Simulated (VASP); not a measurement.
# ErC2 (I4/mmm) in VASP: settings compared

One crystal, ErC2, is run at these levels: PBEsol, PBE; tasks: single point.

Program: VASP 6.6.1. These are calculated values, not measurements. Logs are shortened: lines on timing, memory, paths and dates and some standing lists are left out, and cuts for length are marked.

### Step 1. The structure

It takes space group I4/mmm (No. 139, tetragonal). The conventional cell has a = 3.626 Å, b = 3.626 Å, c = 6.148 Å, α = 90.00°, β = 90.00°, γ = 90.00°. Er (site symmetry 4/mmm) has 10 C at 2.42 to 2.65 Å as nearest neighbours. C (site symmetry 4mm) has 1 C at 1.31 Å as nearest neighbours.

The cell comes from a database or a generator and needn't be the stable form of this composition.

### Step 2. Single point, PBEsol, collinear spin, ferromagnetic start

Contents of run.py:

```python
from ase.calculators.vasp import Vasp
from ase.dft.bandgap import bandgap
from ase.spacegroup import crystal

atoms = crystal(
    ['Er', 'C'],
    basis=[[0.0, 0.0, 0.0], [0.0, 0.0, 0.393853]],
    spacegroup=139,
    setting=1,
    cellpar=[3.625716, 3.625716, 6.148176, 90.0, 90.0, 90.0],
    primitive_cell=True,
)
atoms.set_initial_magnetic_moments([3.0, 0.0, 0.0])
calc = Vasp(
    directory='calc',
    xc='pbesol',
    pp='PBE',
    setups='materialsproject',
    prec='Accurate',
    encut=520,
    ediff=1e-06,
    ismear=0,
    sigma=0.05,
    lreal=False,
    lasph=True,
    nelm=120,
    algo='Fast',
    isif=2,
    lwave=False,
    lcharg=False,
    ispin=2,
    lorbit=11,
    lmaxmix=6,
    kpts=[10, 10, 10],
    gamma=True,
    nbands=20,
)
atoms.calc = calc

print('energy (eV):', atoms.get_potential_energy())
print('free energy (eV):', atoms.get_potential_energy(force_consistent=True))
print('forces (eV/A):')
print(atoms.get_forces())
print('stress (eV/A^3, Voigt):', atoms.get_stress())
print('Fermi level (eV):', calc.get_fermi_level())
print('moment (muB):', atoms.get_magnetic_moment())
print('site moments (muB):', atoms.get_magnetic_moments())
gap, top, bottom = bandgap(calc)
print('band gap (eV):', gap, 'from (spin, k, band)', top, 'to', bottom)
```

Potentials or basis: VASP PAW PBE potentials, release 64 (Er_3, C), 4f in core.

Command:

```bash
$ python run.py
```

The program printed:

```text
energy (eV): -24.8433042
free energy (eV): -24.84372871
forces (eV/A):
[[-0.         -0.          0.        ]
 [ 0.          0.         -0.02905485]
 [-0.         -0.          0.02905485]]
stress (eV/A^3, Voigt): [ 0.0301994   0.0301994   0.03018666 -0.         -0.         -0.        ]
Fermi level (eV): 4.72796888
moment (muB): 2.34e-05
site moments (muB): [ 0. -0. -0.]
band gap (eV): 0.0 from (spin, k, band) (None, None, None) to (None, None, None)
```

OUTCAR:

```text
ENCUT = 520.000000
   EDIFF = 1.00e-06
   GGA = PS
   PREC = Accurate
   ISIF = 2
   ISMEAR = 0
   ISPIN = 2
   LORBIT = 11
   NELM = 120
   LASPH = .TRUE.
   LREAL = .FALSE.

 ion  position               nearest neighbor table
   1  0.000  0.000  0.000-   2 2.42   3 2.42   3 2.65   2 2.65   3 2.65   3 2.65   3 2.65   2 2.65
                             2 2.65   2 2.65
   2  0.394  0.394  0.000-   3 1.31   1 2.42   1 2.65   1 2.65   1 2.65   1 2.65
   3  0.606  0.606  0.000-   2 1.31   1 2.42   1 2.65   1 2.65   1 2.65   1 2.65

  LATTYP: Found a body centered tetragonal cell.
 ALAT       =     3.6257160000
 C/A-ratio  =     1.6957136190

  Lattice vectors:

 A1 = (  -1.8128580000,   1.8128580000,   3.0740880000)
 A2 = (   1.8128580000,  -1.8128580000,   3.0740880000)
 A3 = (   1.8128580000,   1.8128580000,  -3.0740880000)

Analysis of symmetry for initial positions (statically):
=====================================================================
 Subroutine PRICEL returns:
 Original cell was already a primitive cell.

 Routine SETGRP: Setting up the symmetry group for a
 body centered tetragonal supercell.

 Subroutine GETGRP returns: Found 16 space group operations
 (whereof 16 operations were pure point group operations)
 out of a pool of 16 trial point group operations.

The static configuration has the point symmetry D_4h.

Analysis of symmetry for dynamics (positions and initial velocities):
=====================================================================
 Subroutine PRICEL returns:
 Original cell was already a primitive cell.

 Routine SETGRP: Setting up the symmetry group for a
 body centered tetragonal supercell.

 Subroutine GETGRP returns: Found 16 space group operations
 (whereof 16 operations were pure point group operations)
 out of a pool of 16 trial point group operations.

The dynamic configuration has the point symmetry D_4h.

Analysis of structural, dynamic, and magnetic symmetry:
=====================================================================
 Subroutine PRICEL returns:
 Original cell was already a primitive cell.

 Routine SETGRP: Setting up the symmetry group for a
 body centered tetragonal supercell.

 Subroutine GETGRP returns: Found 16 space group operations
 (whereof 16 operations were pure point group operations)
 out of a pool of 16 trial point group operations.

The overall configuration has the point symmetry D_4h.

 Subroutine INISYM returns: Found 16 space group operations
 (whereof 16 operations are pure point group operations),
 and found     1 'primitive' translations

----------------------------------------------------------------------------------------

                                     Primitive cell

  volume of cell :      40.4114

  direct lattice vectors                    reciprocal lattice vectors
    -1.812858000  1.812858000  3.074088000     0.000000000  0.275807592  0.162649866
     1.812858000 -1.812858000  3.074088000     0.275807592  0.000000000  0.162649866
     1.812858000  1.812858000 -3.074088000     0.275807592  0.275807592  0.000000000

  length of vectors
     4.002864635  4.002864635  4.002864635     0.320194951  0.320194951  0.390050838

  position of ions in fractional coordinates (direct lattice)
     0.000000000  0.000000000  0.000000000
     0.393853000  0.393853000  0.000000000
     0.606147000  0.606147000  0.000000000

  ion indices of the primitive-cell ions
   primitive index   ion index
                 1           1
                 2           2
                 3           3

----------------------------------------------------------------------------------------

 KPOINTS: KPOINTS created by Atomic Simulation Env

Automatic generation of k-mesh.
 Grid dimensions read from file:
 generate k-points for:   10   10   10

 Generating k-lattice:

  Cartesian coordinates                     Fractional coordinates (reciprocal lattice)
     0.000000000  0.027580759  0.016264987     0.100000000  0.000000000  0.000000000
     0.027580759  0.000000000  0.016264987     0.000000000  0.100000000  0.000000000
     0.027580759  0.027580759  0.000000000     0.000000000  0.000000000  0.100000000

  Length of vectors
     0.032019495  0.032019495  0.039005084

  Shift w.r.t. Gamma in fractional coordinates (k-lattice)
     0.000000000  0.000000000  0.000000000

 Subroutine IBZKPT returns following result:
 ===========================================

 Found    102 irreducible k-points:

 Following reciprocal coordinates:
            Coordinates               Weight
  0.000000  0.000000  0.000000      1.000000
  0.100000  0.000000  0.000000      8.000000
  0.200000  0.000000  0.000000      8.000000
  0.300000 -0.000000  0.000000      8.000000
  0.400000 -0.000000  0.000000      8.000000
  0.500000 -0.000000  0.000000      4.000000
[... 16 lines left out ...]
  0.300000  0.300000  0.000000      8.000000
  0.400000  0.300000  0.000000     16.000000
 [... further k-points ...]
   k-points           NKPTS =    102   k-points in BZ     NKDIM =    102   number of bands    NBANDS=     20
   number of dos      NEDOS =    301   number of ions     NIONS =      3
   total plane-waves  NPLWV =  27000
   dimension x,y,z NGX =    30 NGY =   30 NGZ =   30
   dimension x,y,z NGXF=    60 NGYF=   60 NGZF=   60
   ions per type =               1   2
   NGX,Y,Z   is equivalent  to a cutoff of  12.46, 12.46, 12.46 a.u.
   NGXF,Y,Z  is equivalent  to a cutoff of  24.92, 24.92, 24.92 a.u.
 SYSTEM =  unknown system
   PREC   = accura    normal or accurate (medium, high low for compatibility)
   ISTART =      0    job   : 0-new  1-cont  2-samecut
   ICHARG =      2    charge: 1-file 2-atom 10-const
   ISPIN  =      2    spin polarized calculation?
   LNONCOLLINEAR =      F non collinear calculations
   LSORBIT =      F    spin-orbit coupling
   LASPH  =      T    aspherical Exc in radial PAW
   ENCUT  =  520.0 eV  38.22 Ry    6.18 a.u.   7.44  7.44  7.44*2*pi/ulx,y,z
   NELM   =    120;   NELMIN=  2; NELMDL= -5     # of ELM steps
   EDIFF  = 0.1E-05   stopping-criterion for ELM
   LREAL  =      F    real-space projection
   EDIFFG = 0.1E-04   stopping-criterion for IOM
   NSW    =      0    number of steps for IOM
   IBRION =     -1    ionic relax: 0-MD 1-quasi-New 2-CG
   NFREE  =      0    steps in history (QN), initial steepest desc. (CG)
   ISIF   =      2    stress and relaxation
   ISYM   =      2    0-nonsym 1-usesym 2-fastsym
   POTIM  = 0.5000    time-step for ionic-motion
   TEBEG  =    0.0;   TEEND  =   0.0 temperature during run
   PSTRESS=    0.0 pullay stress
   NELECT =      17.0000    total number of electrons
   NUPDOWN=      -1.0000    fix difference up-down
   EMIN   =  10.00;   EMAX   =-10.00  energy-range for DOS
   EFERMI =   0.00;   METHOD = LEGACY
   ISMEAR =     0;   SIGMA  =   0.05  broadening in eV -4-tet -1-fermi 0-gaus
   EFERMI_NEDOS =   21; number of points for ismear=-14 and -15
   IALGO  =     68    algorithm
   IMIX   =      4    mixing-type and parameters
     AMIX     =   0.40;   BMIX     =  1.00
     AMIX_MAG =   1.60;   BMIX_MAG =  1.00
  volume/ion in A,a.u.               =      13.47        90.90
  Fermi-wavevector in a.u.,A,eV,Ry     =   1.226657  2.318046 20.472519  1.504688
  Thomas-Fermi vector in A             =   2.361650
   LORBIT       =     11    0 simple, 1 ext, 2 COOP (PROOUT), +10 PAW based schemes
   GGA     = PS    functional components
   LHFCALC =     F    Hartree Fock is set to
   AEXX    =    0.0000 exact exchange contribution
   IVDW    =     0    specifies the selected vdW correction
   LEPSILON=     F    determine dielectric tensor
   LRPA    =     F    only Hartree local field effects (RPA)
 spin polarized calculation
 RMM-DIIS sequential band-by-band and
 Gauss-broadening in eV      SIGMA  =   0.05
  energy-cutoff  :      520.00
  volume of cell :       40.41
 maximum number of plane-waves:      1103
 NGX is ok and might be reduce to    30
   NGX = 15   NGY = 15   NGZ = 15

 number of electron      17.0000000 magnetization      -0.0002519

 number of electron      17.0000000 magnetization       0.0000234

 Free energy of the ion-electron system (eV)
  ---------------------------------------------------
  ext. energy  EPLUGINS =         0.00000000
  ---------------------------------------------------
  free energy    TOTEN  =       -24.84372871 eV

  energy without entropy =      -24.84287970  energy(sigma->0) =      -24.84330420

 E-fermi :   4.7280     XC(G=0): -11.1802

 val. band max:        4.7028925070   @ k =   0.3000   0.1000   0.1000
 cond. band min:       4.7490126747   @ k =  -0.4000  -0.4000   0.1000
 fundamental gap:      0.0461201677
 Fermi energy:         4.7279688773

 spin component 1

 k-point     1 :       0.0000    0.0000    0.0000
  band No.  band energies     occupation
      1     -19.8174      1.00000
      2     -19.8174      1.00000
      3     -19.5833      1.00000
      4     -11.0100      1.00000
      5      -1.2899      1.00000
      6       0.0555      1.00000
[... 541 lines left out ...]
     19      18.9474      0.00000
     20      19.7364      0.00000

 [... further k-points ...]

 spin component 2

 k-point     1 :       0.0000    0.0000    0.0000
  band No.  band energies     occupation
      1     -19.8170      1.00000
      2     -19.8170      1.00000
      3     -19.5830      1.00000
      4     -11.0100      1.00000
      5      -1.2899      1.00000
      6       0.0554      1.00000
[... 541 lines left out ...]
     19      18.9485      0.00000
     20      19.7489      0.00000

 [... further k-points ...]
[... 5 lines left out ...]
  --------------------------------------------------------------------------------------
  -------------------------------------------------------------------------------------
  Total       -1.2203993     -1.2203993     -1.2198846      0.0000000     -0.0000000      0.0000000
  in kB      -48.3847698    -48.3847698    -48.3643617      0.0000000     -0.0000000      0.0000000
  external PRESSURE =     -48.3779671 kB  Pullay stress =       0.0000000 kB

 VOLUME and BASIS-vectors are now :
 -----------------------------------------------------------------------------
  energy-cutoff  :      520.00
  volume of cell :       40.41
      direct lattice vectors                 reciprocal lattice vectors
    -1.812858000  1.812858000  3.074088000     0.000000000  0.275807592  0.162649866
     1.812858000 -1.812858000  3.074088000     0.275807592  0.000000000  0.162649866
     1.812858000  1.812858000 -3.074088000     0.275807592  0.275807592  0.000000000

 POSITION                                       TOTAL-FORCE (eV/Angst)
 -----------------------------------------------------------------------------------
      0.00000      0.00000      0.00000        -0.000000     -0.000000      0.000000
      0.00000      0.00000      2.42148         0.000000      0.000000     -0.029055
      0.00000      0.00000      3.72670        -0.000000     -0.000000      0.029055
 -----------------------------------------------------------------------------------
    total drift:                                0.000000      0.000000     -0.000000

  FREE ENERGIE OF THE ION-ELECTRON SYSTEM (eV)
  ---------------------------------------------------
  free  energy   TOTEN  =       -24.8437287080 eV

  energy  without entropy=      -24.8428796953  energy(sigma->0) =      -24.84330420

 total charge

# of ion       s       p       d       tot
------------------------------------------
    1        0.335   6.872   1.283   8.490
    2        0.911   1.576   0.000   2.487
    3        0.911   1.576   0.000   2.487
--------------------------------------------------
tot          2.157  10.024   1.283  13.463

 magnetization (x)

# of ion       s       p       d       tot
------------------------------------------
    1       -0.000   0.000  -0.000   0.000
    2       -0.000  -0.000   0.000  -0.000
    3       -0.000  -0.000   0.000  -0.000
--------------------------------------------------
tot         -0.000   0.000  -0.000  -0.000
```

INCAR:

```text
ENCUT = 520.000000
SIGMA = 0.050000
EDIFF = 1.00e-06
ALGO = Fast
GGA = PS
PREC = Accurate
ISIF = 2
ISMEAR = 0
ISPIN = 2
LMAXMIX = 6
LORBIT = 11
NBANDS = 20
NELM = 120
LASPH = .TRUE.
LCHARG = .FALSE.
LWAVE = .FALSE.
LREAL = .FALSE.
MAGMOM = 1*3.0000 2*0.0000
```

It took 2 min on 1 thread of Intel Xeon Platinum 8559C (Emerald Rapids), shared host; peak memory 0.27 GiB.

What came out:

```yaml
Free_energy: -24.8437 eV
Pressure: -4.8 GPa
Largest_force: 0.029 eV/Å
Band_gap_on_the_k_mesh: none (metal or under the smearing width)
Net_moment: 0.00 μB per cell
Valence_electrons_inside_the_program's_atomic_spheres: Er 8.49; C 2.49
```

Forces on the atoms (eV/Å):
```
Er   0.000  0.000  0.000
C    0.000  0.000 -0.029
C    0.000  0.000  0.029
```

Caveat: the magnetic or orbital state may not be the lowest; the PAW data sets were made with another functional, which shifts forces and pressure a little; spin-orbit coupling is left out, which moves the levels of the heavy elements; the 4f electrons are frozen in the core as for a trivalent ion, so they carry no moment and show no levels. The state reached can hang on the start; a lower one may exist.

### Step 3. Single point, PBE

Contents of INCAR:

```
SYSTEM = ErC2
  PREC = Accurate
  ENCUT = 520
  EDIFF = 1E-6
  ISMEAR = -1
  SIGMA = 0.02
  LREAL = .FALSE.
  LASPH = .TRUE.
  NELM = 100
  ALGO = Fast
  ISIF = 2
  LWAVE = .FALSE.
  LCHARG = .FALSE.
  GGA = PE
  ADDGRID = .TRUE.
```

Contents of KPOINTS:

```
regular mesh
0
G
  10 10 10
  0 0 0
```

Contents of POSCAR:

```
ErC2
4.0029
   -0.452886157536      0.452886157536      0.767965225212
    0.452886157536     -0.452886157536      0.767965225212
    0.452886157536      0.452886157536     -0.767965225212
Er C
1 2
Direct
    0.0000000000      0.0000000000      0.0000000000
    0.3938530000      0.3938530000      0.0000000000
    0.6061470000      0.6061470000      0.0000000000
```

Potentials or basis: VASP PAW PBE potentials, release 64 (Er_3, C), 4f in core.

Command:

```bash
$ cat potpaw_PBE.64/Er_3/POTCAR potpaw_PBE.64/C/POTCAR > POTCAR
$ mpirun -np 1 vasp_std > vasp.out
```

Wall time 64 s (1 thread of Intel Xeon Platinum 8559C (Emerald Rapids), shared host); peak memory 0.33 GiB.

Results (log left out):

```
Free energy            : -23.5491 eV
Pressure               : -0.4 GPa
Largest force          : 0.061 eV/Å
Band gap on the k mesh : none (metal or under the smearing width)
```

Forces on the atoms (eV/Å):
```
Er   0.000  0.000  0.000
C    0.000  0.000  0.061
C    0.000  0.000 -0.061
```

Stress tensor (GPa, compression positive):
```
-0.30  0.00  0.00
 0.00 -0.30  0.00
 0.00  0.00 -0.72
```

Levels at points of the mesh, in eV from the Fermi level:
```tsv
k point	band 6	band 7	band 8	band 9	band 10	band 11	band 12
(0.00, 0.00, 0.00)	-4.81	-3.23	-3.23	-0.55	-0.55	0.51	2.60
(0.50, 0.00, 0.00)	-5.59	-4.96	-3.24	2.00	2.96	3.60	4.13
(0.50, 0.50, 0.00)	-5.21	-4.14	-3.82	-2.98	2.66	4.74	6.48
(0.50, 0.50, 0.50)	-3.97	-3.97	-2.76	-0.84	3.57	4.11	4.11
```

Caveat: the 4f electrons are frozen in the core as for a trivalent ion, so they carry no moment and show no levels. Spin polarisation is off, so any magnetic state and its effect on volume and gap are missing.
